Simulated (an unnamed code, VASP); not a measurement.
**Cross-check of ZrO2 (Cubic zirconia) between VASP and the unnamed code**

Wanted: the spread between two codes on one cell, functional and k mesh. The cell is taken from a series of runs on this material, whose earlier steps may have relaxed, scaled, displaced or heated it; both programs get it as it stands.

Method: plane waves, with VASP 6.6.1 beside it; LDA, in the unnamed code.

## 1. The starting structure

It takes space group Fm-3m (No. 225, cubic). The conventional cell has a = 4.853 Å, b = 4.853 Å, c = 4.853 Å, α = 90.00°, β = 90.00°, γ = 90.00°. Nearest to O lie 4 Zr at 2.10 Å. Nearest to Zr lie 8 O at 2.10 Å. Farther neighbours and most contacts between anions are not listed.

As a file:

```xyz
3
Lattice="0.0000 2.4265 2.4265 2.4265 0.0000 2.4265 2.4265 2.4265 0.0000" Properties=species:S:1:pos:R:3 pbc="T T T"
O     1.2133    1.2133    1.2133
O     3.6398    3.6398    3.6398
Zr    0.0000    0.0000    0.0000
```

## 2. VASP: zone-centre phonons, LDA, pair 1

Second derivatives magnify differences that forces hide, and they need a tight electronic threshold.

Lines of VASP's logs that name or quote its potential files are left out.

Contents of INCAR:

```
SYSTEM = ZrO2
PREC = Accurate
ENCUT = 600
EDIFF = 1E-08
NELM = 120
ISMEAR = 0
SIGMA = 0.01
LREAL = .FALSE.
ALGO = Normal
GGA = CA
NBANDS = 18
LASPH = .TRUE.
LORBIT = 11
LWAVE = .FALSE.
LCHARG = .FALSE.
ISIF = 2
IBRION = 8
LEPSILON = .TRUE.
GGA_COMPAT = .FALSE.
EFERMI = MIDGAP
KPAR = 2
```

Contents of POSCAR:

```
ZrO2
1.0
    0.0000000000      2.4265035182      2.4265035182
    2.4265035182      0.0000000000      2.4265035182
    2.4265035182      2.4265035182      0.0000000000
O Zr
2 1
Direct
    0.2500000000      0.2500000000      0.2500000000
    0.7500000000      0.7500000000      0.7500000000
    0.0000000000      0.0000000000      0.0000000000
```

Contents of KPOINTS:

```
Automatic mesh
0
Gamma
8 8 8
0 0 0
```

The projector-augmented-wave data sets are O and Zr_sv (LDA family, release 64).

On the command line:

```console
$ mpirun -np 2 vasp_std
```

Numbers of over 12 decimals in the logs are rounded to 6 here.

Log:

```text
[banner, memory and clock lines left out]
running    2 mpi-ranks, on    1 nodes
 distrk:  each k-point on    1 cores,    2 groups
 distr:  one band on    1 cores,    1 groups

 POSCAR found type information on POSCAR O Zr
 POSCAR found :  2 types and       3 ions
 LDA part: xc-table for (Slater(with rela. corr.)+CA(PZ))
 , standard interpolation
 POSCAR, INCAR and KPOINTS ok, starting setup
 FFT: planning ... GRIDC
 FFT: planning ... GRID_SOFT
 FFT: planning ... GRID
 WAVECAR not read
 entering main loop
       N       E                     dE             d eps       ncg     rms          rms(c)
DAV:   1     0.206601752446E+03    0.20660E+03   -0.16231E+04  1044   0.158E+03
DAV:   2    -0.265284158882E+02   -0.23313E+03   -0.22831E+03  1272   0.388E+02
DAV:   3    -0.366574485761E+02   -0.10129E+02   -0.10085E+02  1378   0.789E+01
DAV:   4    -0.369942906991E+02   -0.33684E+00   -0.33658E+00  1460   0.106E+01
DAV:   5    -0.369983515378E+02   -0.40608E-02   -0.40607E-02  1288   0.124E+00    0.335E+01
DAV:   6    -0.311052724491E+02    0.58931E+01   -0.22821E+01  1092   0.421E+01    0.129E+01
DAV:   7    -0.310715498707E+02    0.33723E-01   -0.11674E+00  1394   0.788E+00    0.973E+00
DAV:   8    -0.310364402965E+02    0.35110E-01   -0.23249E-01  1108   0.454E+00    0.237E+00
DAV:   9    -0.310256570121E+02    0.10783E-01   -0.55045E-02  1116   0.174E+00    0.514E-01
DAV:  10    -0.310256493575E+02    0.76546E-05   -0.45915E-03  1166   0.719E-01    0.335E-01
DAV:  11    -0.310255351995E+02    0.11416E-03   -0.56611E-04  1074   0.253E-01    0.275E-02
DAV:  12    -0.310255363134E+02   -0.11139E-05   -0.35941E-05  1418   0.510E-02    0.480E-02
DAV:  13    -0.310255350636E+02    0.12498E-05   -0.24837E-06  1112   0.177E-02    0.840E-03
DAV:  14    -0.310255349803E+02    0.83251E-07   -0.33286E-07  1218   0.573E-03    0.150E-03
DAV:  15    -0.310255349790E+02    0.13506E-08   -0.10286E-08   734   0.101E-03
   1 F= -.31025535E+02 E0= -.31025535E+02  d E =0.000000E+00
 Linear response reoptimize wavefunctions to high precision
DAV:   1    -0.310255349790E+02   -0.18190E-11   -0.13053E-09   688   0.358E-04
DAV:   2    -0.310255349790E+02   -0.29104E-10   -0.15612E-10   528   0.107E-04
 Linear response G [H, r] |phi>, progress :
  Direction:   1
       N       E                     dE             d eps       ncg     rms
RMM:   1    -0.910414479353E+02   -0.91041E+02    0.75814E+02  2369   0.164E+02
RMM:   2    -0.921121909634E+02   -0.10707E+01   -0.23162E+01  1884   0.306E+01
RMM:   3    -0.937273219274E+02   -0.16151E+01   -0.10143E+01  2307   0.102E+01
RMM:   4    -0.938943281180E+02   -0.16701E+00   -0.13105E+00  2459   0.394E+00
RMM:   5    -0.939369794907E+02   -0.42651E-01   -0.24416E-01  2487   0.143E+00
RMM:   6    -0.939438617172E+02   -0.68822E-02   -0.43125E-02  2471   0.572E-01
RMM:   7    -0.939448656558E+02   -0.10039E-02    0.68002E-02  2410   0.240E-01
RMM:   8    -0.939447458805E+02    0.11978E-03    0.93571E-02  2438   0.113E-01
RMM:   9    -0.939452535852E+02   -0.50770E-03    0.44939E-02  2442   0.570E-02
RMM:  10    -0.939453358274E+02   -0.82242E-04    0.37410E-02  2430   0.302E-02
RMM:  11    -0.939453292889E+02    0.65385E-05    0.28746E-02  2406   0.168E-02
RMM:  12    -0.939453282918E+02    0.99712E-06    0.18979E-02  2377   0.951E-03
RMM:  13    -0.939453255326E+02    0.27592E-05    0.11764E-02  2264   0.563E-03
RMM:  14    -0.939453249951E+02    0.53753E-06    0.81606E-03  2163   0.332E-03
[...]
RMM:  23    -0.939453327997E+02   -0.59224E-06    0.16445E-04  1131   0.118E-04
RMM:  24    -0.939453331454E+02   -0.34570E-06    0.12936E-04  1095   0.101E-04
RMM:  25    -0.939453335902E+02   -0.44488E-06    0.63738E-05  1059   0.912E-05
RMM:  26    -0.939453335625E+02    0.27751E-07    0.51743E-05  1025   0.847E-05
RMM:  27    -0.939453342773E+02   -0.71483E-06    0.19900E-05  1014   0.810E-05
RMM:  28    -0.939453340979E+02    0.17943E-06    0.15944E-05  1006   0.785E-05
RMM:  29    -0.939453342516E+02   -0.15370E-06    0.92584E-06   984   0.767E-05
RMM:  30    -0.939453340062E+02    0.24542E-06    0.89951E-06   961   0.757E-05
 Linear response G [H, r] |phi>, progress :
  Direction:   2
       N       E                     dE             d eps       ncg     rms
RMM:   1    -0.883994400676E+02   -0.88399E+02    0.75829E+02  2341   0.162E+02
[...]
RMM:   6    -0.390055230050E+00   -0.35638E-03   -0.53086E-04  4705   0.959E-02    0.190E-02
RMM:   7    -0.390280951979E+00   -0.22572E-03   -0.18645E-04  4647   0.449E-02    0.378E-03
RMM:   8    -0.390264477812E+00    0.16474E-04   -0.13031E-04  4770   0.202E-02    0.320E-03
RMM:   9    -0.390285866596E+00   -0.21389E-04   -0.62862E-05  4850   0.103E-02    0.757E-04
RMM:  10    -0.390293799775E+00   -0.79332E-05   -0.39084E-05  4984   0.500E-03    0.444E-04
RMM:  11    -0.390295721674E+00   -0.19219E-05   -0.26278E-05  4829   0.264E-03    0.252E-04
RMM:  12    -0.390296069866E+00   -0.34819E-06   -0.17327E-05  4814   0.140E-03    0.184E-04
RMM:  13    -0.390296915558E+00   -0.84569E-06   -0.11542E-05  4585   0.813E-04    0.293E-05
RMM:  14    -0.390297084828E+00   -0.16927E-06   -0.78697E-06  4207   0.450E-04    0.102E-05
RMM:  15    -0.390297178289E+00   -0.93461E-07   -0.48549E-06  3400   0.262E-04    0.108E-05
[...]
RMM:  20    -0.390280075691E+00   -0.12732E-07   -0.54456E-07  2136   0.608E-05    0.111E-05
RMM:  21    -0.390280116168E+00   -0.40477E-07   -0.37300E-07  2150   0.557E-05    0.345E-06
 change of polarisation eV/A/(eV/A) component  2 :     0.006     0.751    -0.000
 dielectric tensor                  component  2 :     0.039     5.759    -0.001
 Linear response to external field, progress :
  Direction:   3
       N       E                     dE             d eps       ncg     rms          rms(c)
RMM:   1    -0.374694777583E+00   -0.37469E+00   -0.14462E+00  4636   0.380E+00
RMM:   2    -0.388649932383E+00   -0.13955E-01   -0.28140E-02  3965   0.821E-01    0.887E-01
RMM:   3    -0.381405031441E+00    0.72449E-02   -0.14908E-02  3897   0.766E-01    0.483E-01
RMM:   4    -0.386869684889E+00   -0.54647E-02   -0.77560E-03  4010   0.701E-01    0.115E-01
RMM:   5    -0.389685978385E+00   -0.28163E-02   -0.27364E-03  4514   0.242E-01    0.285E-02
RMM:   6    -0.390040583546E+00   -0.35461E-03   -0.54712E-04  4705   0.965E-02    0.191E-02
RMM:   7    -0.390268780887E+00   -0.22820E-03   -0.15767E-04  4651   0.452E-02    0.377E-03
RMM:   8    -0.390250848658E+00    0.17932E-04   -0.73999E-05  4781   0.203E-02    0.313E-03
RMM:   9    -0.390272028565E+00   -0.21180E-04   -0.34666E-05  4854   0.103E-02    0.795E-04
RMM:  10    -0.390279437875E+00   -0.74093E-05   -0.19496E-05  4977   0.502E-03    0.467E-04
RMM:  11    -0.390282331670E+00   -0.28938E-05   -0.11392E-05  4798   0.268E-03    0.180E-04
RMM:  12    -0.390282555075E+00   -0.22340E-06   -0.67040E-06  4803   0.142E-03    0.134E-04
RMM:  13    -0.390283355864E+00   -0.80079E-06   -0.46926E-06  4611   0.816E-04    0.156E-05
RMM:  14    -0.390283432294E+00   -0.76431E-07   -0.27808E-06  3953   0.449E-04    0.657E-06
 change of polarisation eV/A/(eV/A) component  3 :     0.003     0.007     0.751
 dielectric tensor                  component  3 :     0.018     0.044     5.759
 Linear response DOF=           2
 Linear response progress:
  Degree of freedom:   1/  2
       N       E                     dE             d eps       ncg     rms          rms(c)
RMM:   1    -0.372651152272E+00   -0.37265E+00    0.16221E-01  7858   0.367E+00
RMM:   2    -0.358449656995E+00    0.14201E-01   -0.10452E-02  6458   0.707E-01    0.276E-01
RMM:   3    -0.360043795755E+00   -0.15941E-02   -0.27407E-03  6859   0.286E-01    0.147E-01
RMM:   4    -0.362121948881E+00   -0.20782E-02   -0.10564E-03  6750   0.198E-01    0.287E-02
RMM:   5    -0.362272702448E+00   -0.15075E-03   -0.41244E-04  8016   0.726E-02    0.782E-03
RMM:   6    -0.362305081518E+00   -0.32379E-04   -0.55310E-05  8218   0.269E-02    0.567E-03
RMM:   7    -0.362287383236E+00    0.17698E-04   -0.11138E-05  7989   0.121E-02    0.162E-03
RMM:   8    -0.362300389151E+00   -0.13006E-04   -0.96525E-06  8156   0.558E-03    0.805E-04
RMM:   9    -0.362305236343E+00   -0.48472E-05   -0.55823E-06  8467   0.273E-03    0.283E-04
RMM:  10    -0.362304657630E+00    0.57871E-06   -0.43462E-06  8599   0.132E-03    0.785E-05
RMM:  11    -0.362304312641E+00    0.34499E-06   -0.22789E-06  8798   0.681E-04    0.479E-05
RMM:  12    -0.362304495310E+00   -0.18267E-06   -0.18460E-06  8546   0.353E-04    0.184E-05
RMM:  13    -0.362304541016E+00   -0.45705E-07   -0.72436E-07  8746   0.196E-04    0.668E-06
RMM:  14    -0.362304491784E+00    0.49231E-07   -0.67551E-07  8532   0.110E-04    0.955E-06
RMM:  15    -0.362304500061E+00   -0.82769E-08   -0.30753E-07  8709   0.635E-05    0.818E-06
RMM:  16    -0.362304498219E+00    0.18426E-08   -0.27682E-07  8165   0.374E-05    0.100E-05
RMM:  17    -0.362304519409E+00   -0.21190E-07   -0.94432E-08  7815   0.246E-05    0.600E-06
RMM:  18    -0.362304516947E+00    0.24616E-08   -0.10386E-07  7972   0.152E-05    0.732E-06
RMM:  19    -0.362304523215E+00   -0.62680E-08   -0.36901E-08  7443   0.101E-05    0.659E-06
 first order change of Fermi-energy   0.20053E-04
 force on displaced ion       1 direction 1 : -16.858   0.000   0.000
 Born effective charge ion    1 direction 1 :  -2.893   0.000   0.000
 Linear response progress:
  Degree of freedom:   2/  2
       N       E                     dE             d eps       ncg     rms          rms(c)
RMM:   1    -0.703834765312E+00   -0.70383E+00    0.19476E+00  2652   0.124E+01
RMM:   2    -0.655759415574E+00    0.48075E-01   -0.98698E-02  3280   0.225E+00    0.223E-01
RMM:   3    -0.658298931127E+00   -0.25395E-02   -0.30183E-02  3812   0.641E-01    0.853E-02
RMM:   4    -0.659977621655E+00   -0.16787E-02   -0.83223E-03  4802   0.277E-01    0.399E-02
RMM:   5    -0.660305917470E+00   -0.32830E-03   -0.83171E-04  4811   0.102E-01    0.115E-02
RMM:   6    -0.660290320050E+00    0.15597E-04   -0.14218E-04  4948   0.424E-02    0.474E-03
RMM:   7    -0.660261210359E+00    0.29110E-04   -0.19782E-05  4904   0.193E-02    0.809E-04
RMM:   8    -0.660256646490E+00    0.45639E-05   -0.20551E-05  5093   0.895E-03    0.182E-04
RMM:   9    -0.660261872970E+00   -0.52265E-05   -0.11418E-05  5012   0.460E-03    0.475E-04
RMM:  10    -0.660261898482E+00   -0.25513E-07   -0.89309E-06  5115   0.253E-03    0.467E-04
RMM:  11    -0.660260531689E+00    0.13668E-05   -0.49020E-06  4924   0.171E-03    0.856E-04
RMM:  12    -0.660262836905E+00   -0.23052E-05   -0.41747E-06  4418   0.143E-03    0.932E-05
RMM:  13    -0.660264434911E+00   -0.15980E-05   -0.24537E-06  5096   0.780E-04    0.359E-05
RMM:  14    -0.660264990749E+00   -0.55584E-06   -0.22647E-06  4820   0.560E-04    0.205E-04
[...]
RMM:  19    -0.660265592009E+00   -0.20175E-06   -0.40960E-07  4968   0.980E-05    0.314E-05
RMM:  20    -0.660265814521E+00   -0.22251E-06   -0.35055E-07  4742   0.753E-05    0.158E-05
RMM:  21    -0.660265903896E+00   -0.89375E-07   -0.21054E-07  5114   0.545E-05    0.734E-06
RMM:  22    -0.660265972158E+00   -0.68261E-07   -0.18979E-07  5062   0.391E-05    0.336E-06
RMM:  23    -0.660266038804E+00   -0.66646E-07   -0.10738E-07  4960   0.293E-05    0.160E-06
RMM:  24    -0.660266042250E+00   -0.34459E-08   -0.10472E-07  4802   0.218E-05    0.740E-07
RMM:  25    -0.660266063878E+00   -0.21628E-07   -0.55350E-08  3903   0.166E-05    0.626E-07
RMM:  26    -0.660266054185E+00    0.96928E-08   -0.58417E-08  3195   0.128E-05    0.145E-06
 first order change of Fermi-energy   0.62513E-05
 force on displaced ion       3 direction 1 : -12.722   0.000   0.000
 Born effective charge ion    3 direction 1 :   5.786   0.000   0.000
 Born effective charges drift removed
 Linear response finished
```

(Part 1 of 3 ends here.)

[Lines on the potential files, build, host, timing and source positions are cut from VASP's logs without a mark.]

[Logs are printed without paths, hosts, clocks, repeated set-up lines and the standing remarks that a program may print on its own settings, such as how far it seeks lower states.]

[Hosts, paths, dates, database ids (printed as entryN), source tags and the programs' standing remarks are cut or masked in the printed files.]

[VASP runs that did not converge can be left out without a line of their own.]
